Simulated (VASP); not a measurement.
# CdAu (P-6m2) in VASP: further runs

The runs below take CdAu through single point, with PBEsol.

Everything below comes from runs of VASP 6.6.1. Logs are shortened: lines on timing, memory, paths and dates and some standing lists are left out, and cuts for length are marked.

### 1 The cell of the first run

The structure is hexagonal, space group P-6m2 (No. 187). The conventional cell has a = 2.877 Å, b = 2.877 Å, c = 4.479 Å, α = 90.00°, β = 90.00°, γ = 120.00°. Within 3.7 Å of Cd (site symmetry -6m2) lie 6 Au at 2.79 Å and 6 Cd at 2.88 Å. Au (site symmetry -6m2) has 6 Cd at 2.79 Å and 6 Au at 2.88 Å within 3.7 Å.

### 2 Single point, PBEsol

File INCAR:

```
SYSTEM = CdAu
ALGO = Normal ; EDIFF = 1E-6
ENCUT = 540 ; GGA = PS
GGA_COMPAT = .FALSE. ; ISIF = 2
ISMEAR = 0 ; LASPH = .TRUE.
LCHARG = .TRUE. ; LELF = .TRUE.
LREAL = .FALSE. ; LVHAR = .TRUE.
LWAVE = .FALSE. ; NBANDS = 26
NELM = 120 ; PREC = Accurate
SIGMA = 0.15
```

File KPOINTS:

```
k-points
0
G
  18 18 10
  0 0 0
```

File POSCAR:

```
CdAu
1.0
    2.8774000000      0.0000000000      0.0000000000
   -1.4387000000      2.4919014968      0.0000000000
    0.0000000000      0.0000000000      4.4788000000
Cd Au
1 1
Direct
    0.0000000000      0.0000000000      0.0000000000
    0.3333333333      0.6666666667      0.5000000000
```

Potentials or basis: VASP PAW PBE potentials, release 64 (Cd_sv_GW, Au_sv_GW).

The run is started by

```bash
> cat potpaw_PBE.64/Cd_sv_GW/POTCAR potpaw_PBE.64/Au_sv_GW/POTCAR > POTCAR
> mpirun -np 1 vasp_std > vasp.out
```

OUTCAR:

```text
SYSTEM = CdAu
   EDIFF = 1E-6
   ENCUT = 540
   GGA = PS
   ISIF = 2
   ISMEAR = 0
   LASPH = .TRUE.
   LREAL = .FALSE.
   NELM = 120
   PREC = Accurate

 ion  position               nearest neighbor table
   1  0.000  0.000  0.000-   2 2.79   2 2.79   2 2.79   2 2.79   2 2.79   2 2.79
   2  0.333  0.667  0.500-   1 2.79   1 2.79   1 2.79   1 2.79   1 2.79   1 2.79

  LATTYP: Found a hexagonal cell.
 ALAT       =     2.8774000000
 C/A-ratio  =     1.5565441023

  Lattice vectors:

 A1 = (   2.8774000000,   0.0000000000,   0.0000000000)
 A2 = (  -1.4387000000,   2.4919014968,   0.0000000000)
 A3 = (   0.0000000000,   0.0000000000,   4.4788000000)

Analysis of symmetry for initial positions (statically):
=====================================================================
 Subroutine PRICEL returns:
 Original cell was already a primitive cell.

 Routine SETGRP: Setting up the symmetry group for a
 hexagonal supercell.

 Subroutine GETGRP returns: Found 12 space group operations
 (whereof 12 operations were pure point group operations)
 out of a pool of 24 trial point group operations.

The static configuration has the point symmetry D_3h.

Analysis of symmetry for dynamics (positions and initial velocities):
=====================================================================
 Subroutine PRICEL returns:
 Original cell was already a primitive cell.

 Routine SETGRP: Setting up the symmetry group for a
 hexagonal supercell.

 Subroutine GETGRP returns: Found 12 space group operations
 (whereof 12 operations were pure point group operations)
 out of a pool of 24 trial point group operations.

The dynamic configuration has the point symmetry D_3h.

 Subroutine INISYM returns: Found 12 space group operations
 (whereof 12 operations are pure point group operations),
 and found     1 'primitive' translations

----------------------------------------------------------------------------------------

                                     Primitive cell

  volume of cell :      32.1139

  direct lattice vectors                    reciprocal lattice vectors
     2.877400000  0.000000000  0.000000000     0.347535970  0.200649986  0.000000000
    -1.438700000  2.491901497  0.000000000     0.000000000  0.401299972  0.000000000
     0.000000000  0.000000000  4.478800000     0.000000000  0.000000000  0.223274091

  length of vectors
     2.877400000  2.877400000  4.478800000     0.401299972  0.401299972  0.223274091

  position of ions in fractional coordinates (direct lattice)
     0.000000000  0.000000000  0.000000000
[... 77 lines left out ...]
   NELM   =    120;   NELMIN=  2; NELMDL= -5     # of ELM steps
   EDIFF  = 0.1E-05   stopping-criterion for ELM
   LREAL  =      F    real-space projection
   EDIFFG = 0.1E-04   stopping-criterion for IOM
   NSW    =      0    number of steps for IOM
   IBRION =     -1    ionic relax: 0-MD 1-quasi-New 2-CG
   NFREE  =      0    steps in history (QN), initial steepest desc. (CG)
   ISIF   =      2    stress and relaxation
   ISYM   =      2    0-nonsym 1-usesym 2-fastsym
   POTIM  = 0.5000    time-step for ionic-motion
   TEBEG  =    0.0;   TEEND  =   0.0 temperature during run
   PSTRESS=    0.0 pullay stress
   NELECT =      39.0000    total number of electrons
   NUPDOWN=      -1.0000    fix difference up-down
   EMIN   =  10.00;   EMAX   =-10.00  energy-range for DOS
   EFERMI =   0.00;   METHOD = LEGACY
   ISMEAR =     0;   SIGMA  =   0.15  broadening in eV -4-tet -1-fermi 0-gaus
   EFERMI_NEDOS =   21; number of points for ismear=-14 and -15
   IALGO  =     38    algorithm
   IMIX   =      4    mixing-type and parameters
     AMIX     =   0.40;   BMIX     =  1.00
     AMIX_MAG =   1.60;   BMIX_MAG =  1.00
  volume/ion in A,a.u.               =      16.06       108.36
  Fermi-wavevector in a.u.,A,eV,Ry     =   1.746621  3.300636 41.507106  3.050686
  Thomas-Fermi vector in A             =   2.818080
   LORBIT       =      0    0 simple, 1 ext, 2 COOP (PROOUT), +10 PAW based schemes
   GGA     = PS    functional components
   LHFCALC =     F    Hartree Fock is set to
   AEXX    =    0.0000 exact exchange contribution
   IVDW    =     0    specifies the selected vdW correction
   LEPSILON=     F    determine dielectric tensor
   LRPA    =     F    only Hartree local field effects (RPA)
 non-spin polarized calculation
 Gauss-broadening in eV      SIGMA  =   0.15
  energy-cutoff  :      540.00
  volume of cell :       32.11
 maximum number of plane-waves:       953
 NGX is ok and might be reduce to    24
   NGX = 11   NGY = 11   NGZ = 17

 number of electron      39.0000016 magnetization

 Free energy of the ion-electron system (eV)
  ---------------------------------------------------
  ext. energy  EPLUGINS =         0.00000000
  ---------------------------------------------------
  free energy    TOTEN  =        -4.58460358 eV

  energy without entropy =       -4.57773538  energy(sigma->0) =       -4.58116948

 E-fermi :   9.8710     XC(G=0): -13.5791

 val. band max:        9.8706854284   @ k =   0.4444   0.1111   0.0000
 cond. band min:       9.9557854311   @ k =   0.3333   0.0000   0.2000
 fundamental gap:      0.0851000027
 Fermi energy:         9.8710365359

 k-point     1 :       0.0000    0.0000    0.0000
  band No.  band energies     occupation
      1     -96.5696      2.00000
      2     -93.3352      2.00000
      3     -54.3973      2.00000
      4     -54.3973      2.00000
      5     -54.3881      2.00000
      6     -47.9301      2.00000
[... 685 lines left out ...]
     25      20.3875      0.00000
     26      23.3652      0.00000

 [... further k-points ...]

------------------------ aborting loop because EDIFF is reached ----------------------------------------

  FORCE on cell =-STRESS in cart. coord.  units (eV):
  Direction    XX          YY          ZZ          XY          YZ          ZX
  --------------------------------------------------------------------------------------
  -------------------------------------------------------------------------------------
  Total        3.7425942      3.7425942      4.1084424      0.0000000      0.0000000      0.0000000
  in kB      186.7198740    186.7198739    204.9722214      0.0000000      0.0000000      0.0000000
  external PRESSURE =     192.8039898 kB  Pullay stress =       0.0000000 kB

 VOLUME and BASIS-vectors are now :
 -----------------------------------------------------------------------------
  energy-cutoff  :      540.00
  volume of cell :       32.11
      direct lattice vectors                 reciprocal lattice vectors
     2.877400000  0.000000000  0.000000000     0.347535970  0.200649986  0.000000000
    -1.438700000  2.491901497  0.000000000     0.000000000  0.401299972  0.000000000
     0.000000000  0.000000000  4.478800000     0.000000000  0.000000000  0.223274091

 POSITION                                       TOTAL-FORCE (eV/Angst)
 -----------------------------------------------------------------------------------
      0.00000      0.00000      0.00000        -0.000000      0.000000      0.000000
     -0.00000      1.66127      2.23940         0.000000      0.000000      0.000000
 -----------------------------------------------------------------------------------
    total drift:                                0.000001     -0.000000     -0.000000

  FREE ENERGIE OF THE ION-ELECTRON SYSTEM (eV)
  ---------------------------------------------------
  free  energy   TOTEN  =        -4.5846035784 eV

  energy  without entropy=       -4.5777353770  energy(sigma->0) =       -4.58116948
```

stdout:

```text
POSCAR found type information on POSCAR CdAu
 POSCAR found :  2 types and       2 ions
 scaLAPACK will be used
 -----------------------------------------------------------------------------
|                                                                             |
|                                                                             |
|     You enforced a specific xc type in the INCAR file but a different       |
|     I HOPE YOU KNOW WHAT YOU ARE DOING!                                     |
|                                                                             |
 -----------------------------------------------------------------------------

 LDA part: xc-table for (Slater+PW92), standard interpolation
 POSCAR, INCAR and KPOINTS ok, starting setup
 FFT: planning ... GRIDC
 FFT: planning ... GRID_SOFT
 FFT: planning ... GRID
 WAVECAR not read
 entering main loop
```

Wall time 2.6 min (1 thread of Intel Xeon Platinum 8488C (Sapphire Rapids), shared host); peak memory 0.36 GiB.

Results:

```
Free energy            : -4.5846 eV
Pressure               : 19.3 GPa
Band gap on the k mesh : zero (an odd number of electrons rules out a gap without spin polarisation)
```

Stress tensor (GPa, compression positive):
```
18.67  0.00  0.00
 0.00 18.67  0.00
 0.00  0.00 20.50
```

Caveat: the cell stands under pressure; the PAW data sets were made with another functional, which shifts forces and pressure a little; spin-orbit coupling is left out, which moves the levels of the heavy elements.

### 3 Single point, PBEsol

This run uses another cell than the first one, of 16.26 Å³/atom.

File INCAR:

```
SYSTEM = CdAu
PREC = Accurate ; ENCUT = 540
EDIFF = 1E-6 ; ISMEAR = 0
SIGMA = 0.15 ; LREAL = .False.
LASPH = .True. ; NELM = 120
ALGO = Normal ; ISIF = 2
LWAVE = .False. ; LCHARG = .False.
GGA = PS ; NBANDS = 26
GGA_COMPAT = .False.
```

File KPOINTS:

```
regular mesh
0
Gamma
  18 18 10
  0 0 0
```

File POSCAR:

```
CdAu
1.0
    2.9783000000      0.0000000000      0.0000000000
   -1.4891500000      2.5792834601      0.0000000000
    0.0000000000      0.0000000000      4.2334000000
Cd Au
1 1
Direct
    0.0000000000      0.0000000000      0.0000000000
    0.3333333333      0.6666666667      0.5000000000
```

Potentials or basis: VASP PAW PBE potentials, release 64 (Cd_sv_GW, Au_sv_GW).

The run is started by

```bash
> cat potpaw_PBE.64/Cd_sv_GW/POTCAR potpaw_PBE.64/Au_sv_GW/POTCAR > POTCAR
> mpirun -np 1 vasp_std > vasp.out
```

It took 4.1 min on 1 thread of Intel Xeon Platinum 8259CL at 2.50GHz (Skylake/Cascade Lake), shared host; peak memory 0.36 GiB.

It converged, with:

| Property | Result |
| --- | --- |
| Free energy | -4.5630 eV |
| Pressure | 19.6 GPa |
| Band gap on the k mesh | zero (an odd number of electrons rules out a gap without spin polarisation) |

Stress tensor (GPa, compression positive):
```
16.29  0.00  0.00
 0.00 16.29  0.00
 0.00  0.00 26.20
```

Levels at points of the mesh, in eV from the Fermi level:
| k point | band 18 | band 19 | band 20 | band 21 | band 22 | band 23 |
| --- | --- | --- | --- | --- | --- | --- |
| (0.00, 0.00, 0.00) | -3.81 | -3.81 | -1.22 | 3.53 | 12.89 | 14.53 |
| (0.50, 0.00, 0.00) | -2.81 | -2.73 | -0.42 | 5.93 | 6.26 | 7.18 |
| (0.00, 0.00, 0.50) | -4.77 | -3.86 | -3.86 | 11.83 | 12.89 | 13.69 |
| (0.50, 0.00, 0.50) | -2.80 | -1.88 | -0.93 | 1.94 | 2.80 | 11.14 |

Caveat: the cell stands under pressure; the PAW data sets were made with another functional, which shifts forces and pressure a little; spin-orbit coupling is left out, which moves the levels of the heavy elements.

### 4 Single point, PBEsol

This run uses another cell than the first one, of 19.00 Å³/atom.

File INCAR:

```
SYSTEM = CdAu
PREC = Accurate ; ENCUT = 520
EDIFF = 1E-7 ; ISMEAR = 0
SIGMA = 0.15 ; LREAL = .FALSE.
LASPH = .TRUE. ; NELM = 60
ALGO = Fast ; ISIF = 2
LWAVE = .FALSE. ; LCHARG = .TRUE.
GGA = PS ; LELF = .TRUE.
LVHAR = .TRUE. ; NBANDS = 18
```

File KPOINTS:

```
regular mesh
0
G
  18 18 10
  0 0 0
```

File POSCAR:

```
CdAu
1.0
    3.1298000000      0.0000000000      0.0000000000
   -1.5649000000      2.7104863088      0.0000000000
    0.0000000000      0.0000000000      4.4788000000
Cd Au
1 1
Direct
    0.0000000000      0.0000000000      0.0000000000
    0.3333333333      0.6666666667      0.5000000000
```

Potentials or basis: VASP PAW PBE potentials, release 64 (Cd, Au).

The run is started by

```bash
> cat potpaw_PBE.64/Cd/POTCAR potpaw_PBE.64/Au/POTCAR > POTCAR
> mpirun -np 1 vasp_std > vasp.out
```

Wall time 85 s (1 thread of AMD EPYC 9R45 (Zen 5), shared host); peak memory 0.25 GiB.

Results (log left out):

* Free energy: -5.3385 eV
* Pressure: -2.4 GPa
* Band gap on the k mesh: zero (an odd number of electrons rules out a gap without spin polarisation)

Stress tensor (GPa, compression positive):
```
-2.85  0.00  0.00
 0.00 -2.85  0.00
 0.00  0.00 -1.55
```

Levels at points of the mesh, in eV from the Fermi level:
| k point | band 8 | band 9 | band 10 | band 11 | band 12 | band 13 | band 14 | band 15 | band 16 | band 17 |
| --- | --- | --- | --- | --- | --- | --- | --- | --- | --- | --- |
| (0.00, 0.00, 0.00) | -4.27 | -4.27 | -3.39 | -3.39 | -0.75 | 2.61 | 13.05 | 13.21 | 13.21 | 15.60 |
| (0.50, 0.00, 0.00) | -4.70 | -3.46 | -2.57 | -2.34 | -0.58 | 5.54 | 5.65 | 6.84 | 6.94 | 9.52 |
| (0.00, 0.00, 0.50) | -4.60 | -4.12 | -4.12 | -3.43 | -3.43 | 11.06 | 12.17 | 13.23 | 13.63 | 13.84 |
| (0.50, 0.00, 0.50) | -3.92 | -3.60 | -2.56 | -1.41 | -0.45 | 1.39 | 2.09 | 10.17 | 10.61 | 11.99 |

Caveat: the PAW data sets were made with another functional, which shifts forces and pressure a little; spin-orbit coupling is left out, which moves the levels of the heavy elements.

### 5 Single point, PBEsol

This run uses another cell than the first one, of 18.89 Å³/atom.

File INCAR:

```
  PREC = Accurate
  ENCUT = 520
  EDIFF = 1E-6
  ISMEAR = 0
  SIGMA = 0.15
  LREAL = F
  LASPH = T
  NELM = 80
  ALGO = Fast
  ISIF = 2
  LWAVE = F
  LCHARG = T
  GGA = PS
  LELF = T
  LVHAR = T
  NBANDS = 18
```

File KPOINTS:

```
regular mesh
0
Gamma
  18 18 10
```

File POSCAR:

```
CdAu
1.0
    3.0793000000      0.0000000000      0.0000000000
   -1.5396500000      2.6667520259      0.0000000000
    0.0000000000      0.0000000000      4.6015363125
Cd Au
1 1
Direct
    0.0000000000      0.0000000000      0.0000000000
    0.3333333333      0.6666666667      0.5000000000
```

The run is started by

```bash
> cat potpaw_PBE.64/Cd/POTCAR potpaw_PBE.64/Au/POTCAR > POTCAR
> mpirun -np 1 vasp_std > vasp.out
```

Wall time 79 s (1 thread of AMD EPYC 9R45 (Zen 5), shared host); peak memory 0.25 GiB.

The run converged. Its results:

* Free energy: -5.3445 eV
* Pressure: -2.8 GPa
* Band gap on the k mesh: zero (an odd number of electrons rules out a gap without spin polarisation)

Stress tensor (GPa, compression positive):
```
-2.72  0.00  0.00
 0.00 -2.72  0.00
 0.00  0.00 -3.02
```

Levels at points of the mesh, in eV from the Fermi level:
```tsv
k point	band 8	band 9	band 10	band 11	band 12	band 13	band 14	band 15	band 16	band 17
(0.00, 0.00, 0.00)	-4.27	-4.27	-3.31	-3.31	-1.13	2.02	13.38	13.89	13.89	15.80
(0.50, 0.00, 0.00)	-4.70	-3.43	-2.44	-2.19	-0.37	5.15	5.44	6.49	7.41	9.30
(0.00, 0.00, 0.50)	-4.71	-4.16	-4.16	-3.35	-3.35	10.15	11.18	13.55	13.92	14.42
(0.50, 0.00, 0.50)	-3.83	-3.59	-2.43	-1.41	-0.40	1.59	2.00	10.38	10.93	12.31
```

Caveat: the PAW data sets were made with another functional, which shifts forces and pressure a little; spin-orbit coupling is left out, which moves the levels of the heavy elements.

### 6 Summary

| potentials or basis | cell | cutoff (eV) | gap on the mesh (eV) | pressure (GPa) |
| --- | --- | --- | --- | --- |
| VASP PAW PBE potentials, release 64 (Cd_sv_GW, Au_sv_GW) | a = 2.877, b = 2.877, c = 4.479 Å, angles 90.0, 90.0, 120.0°, 2 atoms | 540 | none | 19.3 |
| VASP PAW PBE potentials, release 64 (Cd_sv_GW, Au_sv_GW) | a = 2.978, b = 2.978, c = 4.233 Å, angles 90.0, 90.0, 120.0°, 2 atoms | 540 | none | 19.6 |
| VASP PAW PBE potentials, release 64 (Cd, Au) | a = 3.130, b = 3.130, c = 4.479 Å, angles 90.0, 90.0, 120.0°, 2 atoms | 520 | none | -2.4 |
| VASP PAW PBE potentials, release 64 (Cd, Au) | a = 3.079, b = 3.079, c = 4.602 Å, angles 90.0, 90.0, 120.0°, 2 atoms | 520 | none | -2.8 |

Alike in all rows: task single point; level PBEsol; no spin polarisation; k mesh 18 × 18 × 10; smearing gaussian 0.15 eV.

Caveats: the PAW data sets were made with another functional, which shifts forces and pressure a little; spin-orbit coupling is left out, which moves the levels of the heavy elements; the cell stands under pressure (at least some runs).

Absolute energies hang on the potentials; compare differences alone.
